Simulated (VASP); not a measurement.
# MgSc2Se4: electronic free energy of the static lattice less the lowest against volume, fitted and tested on a withheld row

System: MgSc2Se4, 2 Mg, 4 Sc and 8 Se in the cell, space group Fd-3m. From the study “MgSc2Se4: structure and properties in VASP”.

Method: PBEsol; plane waves and PAW (Mg, Sc_sv, Se) (VASP 6.6.1). Settings shared by all rows: PAW datasets (Mg, Sc_sv, Se), PAW release PBE 64, 4×4×4 k-mesh, ENCUT 400 eV, ISMEAR 0, SIGMA 0.05 eV. Semilocal functionals usually underestimate gaps. Spin-orbit coupling is left out; it would split some degenerate bands. No search among competing phases was made, and a listed structure need not be the one stable at ambient conditions. All values are for a static lattice at zero temperature.

Each row is one run; the cell is scaled evenly and the fractional positions agree within 0.0002.

Computed values, one withheld:

```
volume (Å³/atom)  electronic free energy of the static lattice less the lowest (meV/atom)
          22.932                                                                    20.82
           23.42                                                                     9.06
          23.908                                                                        ?
          24.396                                                                     0.00
          24.883                                                                     1.78
          25.371                                                                     7.27
          25.859                                                                    16.03
```

What electronic free energy of the static lattice less the lowest should the row at volume = 23.908 Å³/atom hold? Fit a suitable law to the other rows.

**Law.** Energy against volume follows the Birch–Murnaghan form, which is a polynomial in the Eulerian strain: third order, a cubic in t = (V/24.396)^(−2/3) − 1. In symbols, E = c0 + c1 t + c2 t² + c3 t³, with electronic free energy of the static lattice less the lowest in meV/atom.

**Fit.** Least squares on 6 rows gives c0 = 0.0033966, c1 = 12.7343, c2 = 11410.2 and c3 = 539.575.

```
volume (Å³/atom)          t  computed     fit  computed − fit
          22.932    0.04212     20.82  20.823          -0.003
           23.42   0.027593      9.06   9.054           0.006
          24.396          0      0.00   0.003          -0.003
          24.883  -0.013091      1.78   1.791          -0.011
          25.371  -0.025787      7.27   7.253           0.017
          25.859  -0.038082     16.03  16.036          -0.006
```

The slope vanishes at t = -5.58e-4, so the minimum lies at V = 24.396 × (1 + t)^(−3/2) = 24.42 Å³/atom. There B = V d²E/dV² = (4/9)(1 + t)² (d²E/dt²) / V = 66.5 GPa.

**Prediction.** At volume = 23.908 Å³/atom, t = 0.013562, so the law predicts 2.276 meV/atom. The computed value is 2.28 meV/atom, within one unit of its last digit of the prediction. The row lies between fitted rows, so this is an interpolation. The miss is of the size of the rounding of the printed values.

Measured cost of this study's runs, whether or not they are used above (VASP, SCF, PBEsol, MgSc2Se4, 14 atoms, k-mesh 4×4×4, cutoff 400 eV): 7 runs, 38 to 83 s each, on 8 MPI ranks of AMD EPYC 7R43 (Zen 3), shared host.

[Lines on the potential files, build, host, timing and source positions are cut from VASP's logs without a mark.]

[Logs are printed without paths, hosts, clocks, repeated set-up lines and the standing remarks that a program may print on its own settings, such as how far it seeks lower states.]

[Hosts, paths, dates, database ids (printed as entryN), source tags and the programs' standing remarks are cut or masked in the printed files.]

[A measured line is paired with the nearest computed mode of its activity, which favours agreement.]

[In band tables of VASP the shares of atoms and orbitals are scaled to a sum of 1 inside the atoms' spheres.]
